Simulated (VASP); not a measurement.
# LaC2 (I4/mmm) in VASP: notebook, part 2 of 2

VASP 6.6.1. The steps go on from the part before.

## Step 3: Single point, r2SCAN

This run uses another cell than the first one, of 15.60 Å³/atom.

The input, POSCAR:

```
LaC2
1.0
   -1.9130822212      1.9130822212      3.1959268830
    1.9130822212     -1.9130822212      3.1959268830
    1.9130822212      1.9130822212     -3.1959268830
La C
1 2
Direct
    0.0000000000      0.0000000000      0.0000000000
    0.4030000000      0.4030000000      0.0000000000
    0.5970000000      0.5970000000      0.0000000000
```

The input, INCAR.step1:

```
ALGO     = Normal         # electronic algorithm
EDIFF    = 1E-4           # SCF threshold, eV
ENCUT    = 520            # plane-wave cutoff, eV
GGA      = PE             # functional
ISMEAR   = -1             # smearing method
LASPH    = True           # aspherical terms in the spheres
LCHARG   = False          # write CHGCAR
LREAL    = False          # projectors in reciprocal space
LWAVE    = True           # write WAVECAR
NBANDS   = 16             # bands
NELM     = 100            # most SCF steps
PREC     = Accurate       # precision mode
SIGMA    = 0.1            # smearing width, eV
```

The input, INCAR.step2:

```
ALGO     = Normal         # electronic algorithm
EDIFF    = 1E-6           # SCF threshold, eV
ENCUT    = 520            # plane-wave cutoff, eV
ISIF     = 2              # what is computed and relaxed
ISMEAR   = -1             # smearing method
ISTART   = 1            
LASPH    = True           # aspherical terms in the spheres
LCHARG   = False          # write CHGCAR
LMIXTAU  = True         
LREAL    = False          # projectors in reciprocal space
LWAVE    = False          # write WAVECAR
METAGGA  = R2SCAN         # meta-GGA
NBANDS   = 16             # bands
NELM     = 100            # most SCF steps
PREC     = Accurate       # precision mode
SIGMA    = 0.1            # smearing width, eV
```

The input, KPOINTS:

```
k-points
0
Gamma
  12 12 12
```

Potentials or basis: VASP PAW PBE potentials, release 64 (La, C).

Launch:

```sh
> cat potpaw_PBE.64/La/POTCAR potpaw_PBE.64/C/POTCAR > POTCAR
> cp INCAR.step1 INCAR
> mpirun -np 1 vasp_std > vasp.out
> cp INCAR.step2 INCAR
> mpirun -np 1 vasp_std > vasp.out
```

OUTCAR:

```text
EDIFF = 1E-6
   ENCUT = 520
   ISIF = 2
   ISMEAR = -1
   ISTART = 1
   LASPH = True
   LREAL = False
   METAGGA = R2SCAN
   NELM = 100
   PREC = Accurate

 ion  position               nearest neighbor table
   1  0.000  0.000  0.000-   2 2.58   3 2.58   3 2.78   2 2.78   3 2.78   3 2.78   3 2.78   2 2.78
                             2 2.78   2 2.78
   2  0.403  0.403  0.000-   3 1.24   1 2.58   1 2.78   1 2.78   1 2.78   1 2.78
   3  0.597  0.597  0.000-   2 1.24   1 2.58   1 2.78   1 2.78   1 2.78   1 2.78

  LATTYP: Found a body centered tetragonal cell.
 ALAT       =     3.8261644424
 C/A-ratio  =     1.6705643111

  Lattice vectors:

 A1 = (  -1.9130822212,   1.9130822212,   3.1959268830)
 A2 = (   1.9130822212,  -1.9130822212,   3.1959268830)
 A3 = (   1.9130822212,   1.9130822212,  -3.1959268830)

Analysis of symmetry for initial positions (statically):
=====================================================================
 Subroutine PRICEL returns:
 Original cell was already a primitive cell.

 Routine SETGRP: Setting up the symmetry group for a
 body centered tetragonal supercell.

 Subroutine GETGRP returns: Found 16 space group operations
 (whereof 16 operations were pure point group operations)
[... 161 lines left out ...]
  free energy    TOTEN  =       -50.43517598 eV

  energy without entropy =      -50.40392971  energy(sigma->0) =      -50.41955284

 E-fermi :   8.2952     XC(G=0): -11.1920

 val. band max:        8.2833874824   @ k =   0.2500   0.2500   0.1667
 cond. band min:       8.3024644314   @ k =   0.1667  -0.0000   0.0000
 fundamental gap:      0.0190769489
 Fermi energy:         8.2951561654

 k-point     1 :       0.0000    0.0000    0.0000
  band No.  band energies     occupation
      1     -25.2083      2.00000
      2      -8.2851      2.00000
      3      -8.2851      2.00000
      4      -8.1240      2.00000
      5      -8.0084      2.00000
      6       2.8241      2.00000
[... 433 lines left out ...]
      3      -8.4373      2.00000
      4      -8.3594      2.00000
      5      -6.4414      2.00000
      6       1.5848      2.00000
[... 8 lines left out ...]
     15      11.5144      0.00000
     16      11.6938      0.00000

 [... further k-points ...]
[... 5 lines left out ...]
  --------------------------------------------------------------------------------------
  -------------------------------------------------------------------------------------
  Total        2.7403335      2.7403335      7.3845822      0.0000000      0.0000000      0.0000000
  in kB       93.8404134     93.8404134    252.8787969      0.0000000      0.0000000      0.0000000
  external PRESSURE =     146.8532079 kB  Pullay stress =       0.0000000 kB

 VOLUME and BASIS-vectors are now :
 -----------------------------------------------------------------------------
  energy-cutoff  :      520.00
  volume of cell :       46.79
      direct lattice vectors                 reciprocal lattice vectors
    -1.913082221  1.913082221  3.195926883     0.000000000  0.261358343  0.156449136
     1.913082221 -1.913082221  3.195926883     0.261358343  0.000000000  0.156449136
     1.913082221  1.913082221 -3.195926883     0.261358343  0.261358343  0.000000000

 POSITION                                       TOTAL-FORCE (eV/Angst)
 -----------------------------------------------------------------------------------
      0.00000      0.00000      0.00000         0.000000      0.000000     -0.000000
      0.00000      0.00000      2.57592        -0.000000     -0.000000     -3.255332
      0.00000      0.00000      3.81594         0.000000      0.000000      3.255332
 -----------------------------------------------------------------------------------
    total drift:                               -0.000000     -0.000000     -0.000000

  FREE ENERGIE OF THE ION-ELECTRON SYSTEM (eV)
  ---------------------------------------------------
  free  energy   TOTEN  =       -50.4351759751 eV

  energy  without entropy=      -50.4039297057  energy(sigma->0) =      -50.41955284
```

OUTCAR.step1:

```text
EDIFF = 1E-4
   ENCUT = 520
   GGA = PE
   ISMEAR = -1
   LASPH = True
   LREAL = False
[... 680 lines left out ...]
      0.00000      0.00000      0.00000         0.000000      0.000000      0.000000
      0.00000      0.00000      2.57592         0.000000      0.000000     -3.690841
      0.00000      0.00000      3.81594        -0.000000     -0.000000      3.690841
 -----------------------------------------------------------------------------------
    total drift:                               -0.000000     -0.000000     -0.000000

  FREE ENERGIE OF THE ION-ELECTRON SYSTEM (eV)
  ---------------------------------------------------
  free  energy   TOTEN  =       -23.6308066391 eV

  energy  without entropy=      -23.5973770138  energy(sigma->0) =      -23.61409183
```

OSZICAR.step1:

```text
N       E                     dE             d eps       ncg     rms          rms(c)
DAV:   1     0.155393525530E+03    0.15539E+03   -0.72086E+03  5392   0.163E+03
DAV:   2    -0.496315742726E+01   -0.16036E+03   -0.14835E+03  7152   0.247E+02
DAV:   3    -0.258274887942E+02   -0.20864E+02   -0.20044E+02  8456   0.116E+02
DAV:   4    -0.267066007109E+02   -0.87911E+00   -0.87645E+00  7984   0.236E+01
DAV:   5    -0.267554203101E+02   -0.48820E-01   -0.48793E-01  8000   0.465E+00    0.918E+00
DAV:   6    -0.237093477640E+02    0.30461E+01   -0.11312E+01  8184   0.194E+01    0.429E+00
DAV:   7    -0.236380127650E+02    0.71335E-01   -0.13470E+00  7968   0.740E+00    0.227E+00
DAV:   8    -0.236368057819E+02    0.12070E-02   -0.25504E-01  9368   0.500E+00    0.553E-01
DAV:   9    -0.236307659420E+02    0.60398E-02   -0.46884E-02  8936   0.179E+00    0.161E-01
DAV:  10    -0.236307508339E+02    0.15108E-04   -0.33093E-03  8816   0.496E-01    0.491E-02
DAV:  11    -0.236308066391E+02   -0.55805E-04   -0.17285E-04  5640   0.110E-01
   1 F= -.23630807E+02 E0= -.23614092E+02  d E =-.334296E-01
```

Wall time 14 min (1 thread of Intel Xeon 8259CL, shared host); peak memory 0.3 GiB.

What came out:

```yaml
Free_energy: -50.4352 eV
Pressure: 14.7 GPa
Largest_force: 3.255 eV/Å
Band_gap_on_the_k_mesh: zero (an odd number of electrons rules out a gap without spin polarisation)
```

Forces on the atoms (eV/Å):
```
La   0.000  0.000  0.000
C    0.000  0.000 -3.255
C    0.000  0.000  3.255
```

Caveat: the stress differs along the axes, from 9 to 25 GPa; the PAW data sets were made with another functional, which shifts forces and pressure a little; spin-orbit coupling is left out, which moves the levels of the heavy elements.

## Step 4: Single point, r2SCAN

This run uses another cell than the first one, of 16.27 Å³/atom.

The input, POSCAR:

```
LaC2
1.0
   -1.9404156601      1.9404156601      3.2415891505
    1.9404156601     -1.9404156601      3.2415891505
    1.9404156601      1.9404156601     -3.2415891505
La C
1 2
Direct
    0.0000000000      0.0000000000      0.0000000000
    0.4030000000      0.4030000000      0.0000000000
    0.5970000000      0.5970000000      0.0000000000
```

The input, INCAR.step1:

```
SYSTEM = LaC2
ALGO = Normal ; EDIFF = 1E-4
ENCUT = 520 ; GGA = PE
ISMEAR = -1 ; LASPH = .True.
LCHARG = .False. ; LREAL = .False.
LWAVE = .True. ; NBANDS = 16
NELM = 80 ; PREC = Accurate
SIGMA = 0.1
```

The input, INCAR.step2:

```
SYSTEM = LaC2
ALGO = Normal ; EDIFF = 1E-6
ENCUT = 520 ; ISIF = 2
ISMEAR = -1 ; ISTART = 1
LASPH = .True. ; LCHARG = .False.
LMIXTAU = .True. ; LREAL = .False.
LWAVE = .False. ; METAGGA = R2SCAN
NBANDS = 16 ; NELM = 80
PREC = Accurate ; SIGMA = 0.1
```

The input, KPOINTS:

```
k-points
0
Gamma
  12 12 12
  0 0 0
```

Launch:

```sh
> cat potpaw_PBE.64/La/POTCAR potpaw_PBE.64/C/POTCAR > POTCAR
> cp INCAR.step1 INCAR
> mpirun -np 1 vasp_std > vasp.out
> cp INCAR.step2 INCAR
> mpirun -np 1 vasp_std > vasp.out
```

It took 12 min on 1 thread of Intel Xeon 8259CL, shared host; peak memory 0.31 GiB.

Results (log left out):

```yaml
Free_energy: -50.5778 eV
Pressure: 7.7 GPa
Largest_force: 2.042 eV/Å
Band_gap_on_the_k_mesh: zero (an odd number of electrons rules out a gap without spin polarisation)
```

Forces on the atoms (eV/Å):
```
La   0.000  0.000  0.000
C    0.000  0.000 -2.042
C    0.000  0.000  2.042
```

Stress tensor (GPa, compression positive):
```
 4.81  0.00  0.00
 0.00  4.81  0.00
 0.00  0.00 13.46
```

Levels at points of the mesh, in eV from the Fermi level:
```csv
k point,band 6,band 7,band 8,band 9,band 10,band 11,band 12,band 13,band 14,band 15
"(0.00, 0.00, 0.00)",-5.55,-5.32,-3.70,-3.70,-0.14,-0.14,0.61,2.27,3.01,3.06
"(0.50, 0.00, 0.00)",-7.28,-5.49,-5.16,-2.65,1.23,1.77,2.46,2.94,2.96,3.09
"(0.50, 0.50, 0.00)",-5.64,-3.97,-3.97,-3.52,-2.42,2.59,2.68,2.73,2.90,2.99
"(0.50, 0.50, 0.50)",-5.93,-3.86,-3.86,-3.17,-0.72,2.76,2.79,2.83,2.84,2.84
```

Caveat: the stress differs along the axes, from 5 to 13 GPa; the PAW data sets were made with another functional, which shifts forces and pressure a little; spin-orbit coupling is left out, which moves the levels of the heavy elements.

## Step 5: The runs side by side

```tsv
cell	gap on the mesh (eV)	pressure (GPa)	largest force (eV/Å)
a = 4.126 Å, angles 125.6, 125.6, 80.5°, 3 atoms	none	23.6	4.63
a = 4.187 Å, angles 125.6, 125.6, 80.5°, 3 atoms	none	14.7	3.26
a = 4.247 Å, angles 125.6, 125.6, 80.5°, 3 atoms	none	7.7	2.04
```

Alike in all rows: task single point; level r2SCAN; potentials or basis VASP PAW PBE potentials, release 64 (La, C); no spin polarisation; k mesh 12 × 12 × 12; cutoff (eV) 520; smearing fermi-dirac 0.1 eV.

Caveats: the PAW data sets were made with another functional, which shifts forces and pressure a little; spin-orbit coupling is left out, which moves the levels of the heavy elements; the stress differs along the axes, from 15 to 40 GPa (at least some runs); the stress differs along the axes, from 9 to 25 GPa (at least some runs); the stress differs along the axes, from 5 to 13 GPa (at least some runs).

Total energies depend on the potentials used, so only differences within one code and one set of settings carry meaning.
